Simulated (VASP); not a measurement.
# Rh4C in VASP: relaxation of the atoms with PBEsol

Aim: the relaxation of the atoms of Rh4C with PBEsol.

All numbers are computed with VASP 6.6.1; they aren't measurements. Logs are shortened: lines on timing, memory, paths and dates and some standing lists are left out, and cuts for length are marked.

### 1 The cell of the first run

The cell holds a slab with vacuum, 5 atoms: a = 2.673 Å, b = 2.673 Å, c = 24.670 Å, α = 90.00°, β = 90.00°, γ = 90.00°.

### 2 Relaxation of the atoms, PBEsol

Contents of INCAR:

```
SYSTEM = Rh4C
ALGO = Normal ; DIPOL = 0.5 0.5 0.495
EDIFF = 1E-7 ; EDIFFG = -0.03
ENCUT = 520 ; GGA = PS
IBRION = 2 ; IDIPOL = 3
ISIF = 2 ; ISMEAR = 0
KPAR = 4 ; LASPH = .True.
LCHARG = .False. ; LDIPOL = .True.
LREAL = .False. ; LWAVE = .False.
NELM = 60 ; NSW = 90
PREC = Accurate ; SIGMA = 0.1
```

Contents of KPOINTS:

```
k-points
0
Gamma
  11 11 1
  0 0 0
```

Contents of POSCAR:

```
Rh4C
1.0
    2.6728587948      0.0000000000      0.0000000000
    0.0000000000      2.6728587948      0.0000000000
    0.0000000000      0.0000000000     24.6699897369
Rh C
4 1
Selective dynamics
Direct
    0.5000000000      0.5000000000      0.3445481774  F F F
    0.0000000000      0.0000000000      0.4211593394  F F F
    0.5000000000      0.5000000000      0.4979727068  T T T
    0.0000000000      0.0000000000      0.5715952315  T T T
    0.0000000000      0.5000000000      0.6421262702  T T T
```

Potentials or basis: VASP PAW PBE potentials, release 64 (Rh_pv, C).

Started as:

```
> cat potpaw_PBE.64/Rh_pv/POTCAR potpaw_PBE.64/C/POTCAR > POTCAR
> mpirun -np 4 vasp_std > vasp.out
```

OUTCAR:

```text
SYSTEM = Rh4C
   EDIFF = 1E-7
   EDIFFG = -0.03
   ENCUT = 520
   GGA = PS
   IBRION = 2
   ISIF = 2
   ISMEAR = 0
   LASPH = .True.
   LREAL = .False.
   NELM = 60
   NSW = 90
   PREC = Accurate

 ion  position               nearest neighbor table
   1  0.500  0.500  0.345-   2 2.67   2 2.67   2 2.67   2 2.67
   2  0.000  0.000  0.421-   1 2.67   1 2.67   1 2.67   1 2.67   3 2.68   3 2.68   3 2.68   3 2.68

   3  0.500  0.500  0.498-   4 2.62   4 2.62   4 2.62   4 2.62   2 2.68   2 2.68   2 2.68   2 2.68

   4  0.000  0.000  0.572-   5 2.19   5 2.19   3 2.62   3 2.62   3 2.62   3 2.62
   5  0.000  0.500  0.642-   4 2.19   4 2.19

  LATTYP: Found a simple tetragonal cell.
 ALAT       =     2.6728587948
 C/A-ratio  =     9.2298140796

  Lattice vectors:

 A1 = (   2.6728587948,   0.0000000000,   0.0000000000)
 A2 = (   0.0000000000,   2.6728587948,   0.0000000000)
 A3 = (   0.0000000000,   0.0000000000,  24.6699897369)

Analysis of symmetry for initial positions (statically):
=====================================================================
 Subroutine PRICEL returns:
 Original cell was already a primitive cell.

 Routine SETGRP: Setting up the symmetry group for a
 simple tetragonal supercell.

 Subroutine GETGRP returns: Found  4 space group operations
 (whereof  4 operations were pure point group operations)
 out of a pool of 16 trial point group operations.

The static configuration has the point symmetry C_2v.

Analysis of symmetry for dynamics (positions and initial velocities):
=====================================================================
 Subroutine PRICEL returns:
 Original cell was already a primitive cell.

 Routine SETGRP: Setting up the symmetry group for a
 simple tetragonal supercell.

 Subroutine GETGRP returns: Found  4 space group operations
 (whereof  4 operations were pure point group operations)
 out of a pool of 16 trial point group operations.

The dynamic configuration has the point symmetry C_2v.

Analysis of constrained symmetry for selective dynamics:
=====================================================================
 Subroutine PRICEL returns:
 Original cell was already a primitive cell.

 Routine SETGRP: Setting up the symmetry group for a
 simple tetragonal supercell.

 Subroutine GETGRP returns: Found  4 space group operations
 (whereof  4 operations were pure point group operations)
 out of a pool of 16 trial point group operations.

The constrained configuration has the point symmetry C_2v.

 Subroutine INISYM returns: Found  4 space group operations
 (whereof  4 operations are pure point group operations),
 and found     1 'primitive' translations

----------------------------------------------------------------------------------------

                                     Primitive cell

  volume of cell :     176.2467

  direct lattice vectors                    reciprocal lattice vectors
     2.672858795  0.000000000  0.000000000     0.374131249  0.000000000  0.000000000
     0.000000000  2.672858795  0.000000000     0.000000000  0.374131249  0.000000000
     0.000000000  0.000000000 24.669989737     0.000000000  0.000000000  0.040535080

  length of vectors
     2.672858795  2.672858795 24.669989737     0.374131249  0.374131249  0.040535080

  position of ions in fractional coordinates (direct lattice)
     0.500000000  0.500000000  0.344548177
     0.000000000  0.000000000  0.421159339
     0.500000000  0.500000000  0.497972707
     0.000000000  0.000000000  0.571595231
     0.000000000  0.500000000  0.642126270

  ion indices of the primitive-cell ions
   primitive index   ion index
                 1           1
                 2           2
                 3           3
                 4           4
                 5           5

----------------------------------------------------------------------------------------

 KPOINTS: k-points

Automatic generation of k-mesh.
 Grid dimensions read from file:
 generate k-points for:   11   11    1

 Generating k-lattice:

  Cartesian coordinates                     Fractional coordinates (reciprocal lattice)
     0.034011932  0.000000000  0.000000000     0.090909091  0.000000000  0.000000000
     0.000000000  0.034011932  0.000000000     0.000000000  0.090909091  0.000000000
     0.000000000  0.000000000  0.040535080     0.000000000  0.000000000  1.000000000

  Length of vectors
     0.034011932  0.034011932  0.040535080

  Shift w.r.t. Gamma in fractional coordinates (k-lattice)
     0.000000000  0.000000000  0.000000000

 Subroutine IBZKPT returns following result:
 ===========================================

 Found     36 irreducible k-points:

 Following reciprocal coordinates:
            Coordinates               Weight
  0.000000  0.000000  0.000000      1.000000
  0.090909  0.000000  0.000000      2.000000
  0.000000  0.090909  0.000000      2.000000
  0.181818  0.000000  0.000000      2.000000
  0.000000  0.181818  0.000000      2.000000
  0.272727  0.000000  0.000000      2.000000
[... 16 lines left out ...]
 -0.181818  0.272727  0.000000      4.000000
  0.363636  0.181818  0.000000      4.000000
 [... further k-points ...]
   k-points           NKPTS =     36   k-points in BZ     NKDIM =     36   number of bands    NBANDS=     38
   number of dos      NEDOS =    301   number of ions     NIONS =      5
   total plane-waves  NPLWV =  76800
   dimension x,y,z NGX =    20 NGY =   20 NGZ =  192
   dimension x,y,z NGXF=    40 NGYF=   40 NGZF=  384
   ions per type =               4   1
   NGX,Y,Z   is equivalent  to a cutoff of  12.44, 12.44, 12.94 a.u.
   NGXF,Y,Z  is equivalent  to a cutoff of  24.88, 24.88, 25.88 a.u.
 SYSTEM =  Rh4C
   PREC   = accura    normal or accurate (medium, high low for compatibility)
   ISTART =      0    job   : 0-new  1-cont  2-samecut
   ICHARG =      2    charge: 1-file 2-atom 10-const
   ISPIN  =      1    spin polarized calculation?
   LNONCOLLINEAR =      F non collinear calculations
   LSORBIT =      F    spin-orbit coupling
   LASPH  =      T    aspherical Exc in radial PAW
   ENCUT  =  520.0 eV  38.22 Ry    6.18 a.u.   4.97  4.97 45.87*2*pi/ulx,y,z
   NELM   =     60;   NELMIN=  2; NELMDL= -5     # of ELM steps
   EDIFF  = 0.1E-06   stopping-criterion for ELM
   LREAL  =      F    real-space projection
   EDIFFG = -.3E-01   stopping-criterion for IOM
   NSW    =     90    number of steps for IOM
   IBRION =      2    ionic relax: 0-MD 1-quasi-New 2-CG
   NFREE  =      1    steps in history (QN), initial steepest desc. (CG)
   ISIF   =      2    stress and relaxation
   ISYM   =      2    0-nonsym 1-usesym 2-fastsym
   POTIM  = 0.5000    time-step for ionic-motion
   TEBEG  =    0.0;   TEEND  =   0.0 temperature during run
   PSTRESS=    0.0 pullay stress
   NELECT =      64.0000    total number of electrons
   NUPDOWN=      -1.0000    fix difference up-down
   EMIN   =  10.00;   EMAX   =-10.00  energy-range for DOS
   EFERMI =   0.00;   METHOD = LEGACY
   ISMEAR =     0;   SIGMA  =   0.10  broadening in eV -4-tet -1-fermi 0-gaus
   EFERMI_NEDOS =   21; number of points for ismear=-14 and -15
   IALGO  =     38    algorithm
   IMIX   =      4    mixing-type and parameters
     AMIX     =   0.40;   BMIX     =  1.00
     AMIX_MAG =   1.60;   BMIX_MAG =  1.00
  volume/ion in A,a.u.               =      35.25       237.87
  Fermi-wavevector in a.u.,A,eV,Ry     =   1.167960  2.207124 18.560110  1.364130
  Thomas-Fermi vector in A             =   2.304453
   LORBIT       =      0    0 simple, 1 ext, 2 COOP (PROOUT), +10 PAW based schemes
   GGA     = PS    functional components
   LHFCALC =     F    Hartree Fock is set to
   AEXX    =    0.0000 exact exchange contribution
   IVDW    =     0    specifies the selected vdW correction
   LEPSILON=     F    determine dielectric tensor
   LRPA    =     F    only Hartree local field effects (RPA)
 conjugate gradient relaxation of ions
 non-spin polarized calculation
 Gauss-broadening in eV      SIGMA  =   0.10
  energy-cutoff  :      520.00
  volume of cell :      176.25
 maximum number of plane-waves:      4777
   NGX =  9   NGY =  9   NGZ = 91

 dipolmoment           0.000000      0.000000     -0.098205 electrons x Angstroem

--------------------------------------- Ionic step        1  -------------------------------------------

 number of electron      63.9999988 magnetization

 Free energy of the ion-electron system (eV)
  ---------------------------------------------------
  ext. energy  EPLUGINS =         0.00000000
  ---------------------------------------------------
  free energy    TOTEN  =       -36.33780502 eV

  energy without entropy =      -36.30569094  energy(sigma->0) =      -36.32174798

------------------------ aborting loop because EDIFF is reached ----------------------------------------

  FORCE on cell =-STRESS in cart. coord.  units (eV):
  Direction    XX          YY          ZZ          XY          YZ          ZX
  --------------------------------------------------------------------------------------
  -------------------------------------------------------------------------------------
  Total       -2.1955770     -4.5755365     -5.0312323      0.0000000      0.0000000      0.0000000
  in kB      -19.9589762    -41.5940877    -45.7366080      0.0000000      0.0000000      0.0000000
  external PRESSURE =     -35.7632240 kB  Pullay stress =       0.0000000 kB
[... 98 lines left out ...]
  FREE ENERGIE OF THE ION-ELECTRON SYSTEM (eV)
  ---------------------------------------------------
  free  energy   TOTEN  =       -37.4766827806 eV

  energy  without entropy=      -37.4474213619  energy(sigma->0) =      -37.46205207

[... ionic steps 4 to 9 ...]

--------------------------------------- Ionic step       10  -------------------------------------------

 number of electron      63.9999985 magnetization

------------------------ aborting loop because EDIFF is reached ----------------------------------------

  FORCE on cell =-STRESS in cart. coord.  units (eV):
  Direction    XX          YY          ZZ          XY          YZ          ZX
  --------------------------------------------------------------------------------------
  -------------------------------------------------------------------------------------
  Total       -0.8106995      1.8111495     -1.7399257      0.0000000      0.0000000      0.0000000
  in kB       -7.3696948     16.4643229    -15.8168603      0.0000000      0.0000000      0.0000000
  external PRESSURE =      -2.2407441 kB  Pullay stress =       0.0000000 kB
[... 63 lines left out ...]
  energy  without entropy=      -37.4818910992  energy(sigma->0) =      -37.49624405

--------------------------------------- Ionic step       12  -------------------------------------------

 number of electron      63.9999990 magnetization

 dipolmoment           0.000000      0.000000      0.041722 electrons x Angstroem

 Free energy of the ion-electron system (eV)
  ---------------------------------------------------
  ext. energy  EPLUGINS =         0.00000000
  ---------------------------------------------------
  free energy    TOTEN  =       -37.51148831 eV

  energy without entropy =      -37.48278069  energy(sigma->0) =      -37.49713450

 E-fermi :   0.3076     XC(G=0):  -5.6481

 val. band max:        0.3026758364   @ k =  -0.1818   0.2727   0.0000
 cond. band min:       0.3268510031   @ k =  -0.1818   0.4545   0.0000
 fundamental gap:      0.0241751667
 Fermi energy:         0.3076139303

 k-point     1 :       0.0000    0.0000    0.0000
  band No.  band energies     occupation
      1     -46.9747      2.00000
      2     -46.8242      2.00000
      3     -46.6382      2.00000
      4     -46.3424      2.00000
      5     -46.3316      2.00000
      6     -46.2796      2.00000
[... 973 lines left out ...]
     37       2.7153      0.00000
     38       4.8206      0.00000

 [... further k-points ...]

------------------------ aborting loop because EDIFF is reached ----------------------------------------

 vacuum level on the upper side and lower side of the slab       (xc-potential included)         0.507        -0.532

  FORCE on cell =-STRESS in cart. coord.  units (eV):
  Direction    XX          YY          ZZ          XY          YZ          ZX
  --------------------------------------------------------------------------------------
  -------------------------------------------------------------------------------------
  Total       -0.5404071      2.1632289     -1.1221157      0.0000000      0.0000000      0.0000000
  in kB       -4.9125914     19.6649139    -10.2006354      0.0000000      0.0000000      0.0000000
  external PRESSURE =       1.5172290 kB  Pullay stress =       0.0000000 kB

 VOLUME and BASIS-vectors are now :
 -----------------------------------------------------------------------------
  energy-cutoff  :      520.00
  volume of cell :      176.25
      direct lattice vectors                 reciprocal lattice vectors
     2.672858795  0.000000000  0.000000000     0.374131249  0.000000000  0.000000000
     0.000000000  2.672858795  0.000000000     0.000000000  0.374131249  0.000000000
     0.000000000  0.000000000 24.669989737     0.000000000  0.000000000  0.040535080
[... 11 lines left out ...]
  FREE ENERGIE OF THE ION-ELECTRON SYSTEM (eV)
  ---------------------------------------------------
  free  energy   TOTEN  =       -37.5114883109 eV

  energy  without entropy=      -37.4827806906  energy(sigma->0) =      -37.49713450

 reached required accuracy - stopping structural energy minimisation

 vacuum level on the upper side and lower side of the slab         6.455         5.393
```

Wall time 22 min (4 MPI ranks of AMD EPYC 7R43 (Zen 3), shared host); peak memory 0.38 GiB.

Results:

```yaml
Free_energy: -37.5115 eV
Energy_gained_by_relaxing: 234.7 meV/atom
Ionic_steps: 12
Band_gap_on_the_k_mesh: zero (bands 32 and 33 overlap by 1.50 eV)
```

Step by step:
| step | energy change (eV) | largest force on free atoms (eV/Å) | pressure (GPa) |
| --- | --- | --- | --- |
| 1 | 0.0000 | 4.2417 | -3.58 |
| 2 | -1.0553 | 1.7499 | -1.95 |
| 3 | -1.1389 | 0.9642 | 0.58 |
| 4 | -1.1600 | 0.4193 | -0.44 |
| 5 | -1.1605 | 0.4425 | -0.29 |
| 6 | -1.1688 | 0.2257 | -0.14 |
| 7 | -1.1695 | 0.2715 | -0.08 |
| 8 | -1.1708 | 0.1483 | -0.34 |
| 9 | -1.1711 | 0.0770 | -0.27 |
| 10 | -1.1716 | 0.0709 | -0.22 |
| 11 | -1.1728 | 0.0526 | -0.10 |
| 12 | -1.1737 | 0.0161 | 0.15 |

Final structure:
```
CELL_PARAMETERS angstrom
2.67286 0.00000 0.00000
0.00000 2.67286 0.00000
0.00000 0.00000 24.66999
ATOMIC_POSITIONS crystal
Rh 0.50000 0.50000 0.34455
Rh 0.00000 0.00000 0.42116
Rh 0.50000 0.50000 0.49574
Rh 0.00000 0.00000 0.58066
C 0.00000 0.50000 0.63154
```

Caveat: the PAW data sets were made with another functional, which shifts forces and pressure a little.

The gap in the log of VASP goes by the Fermi energy; the results here count the filled bands.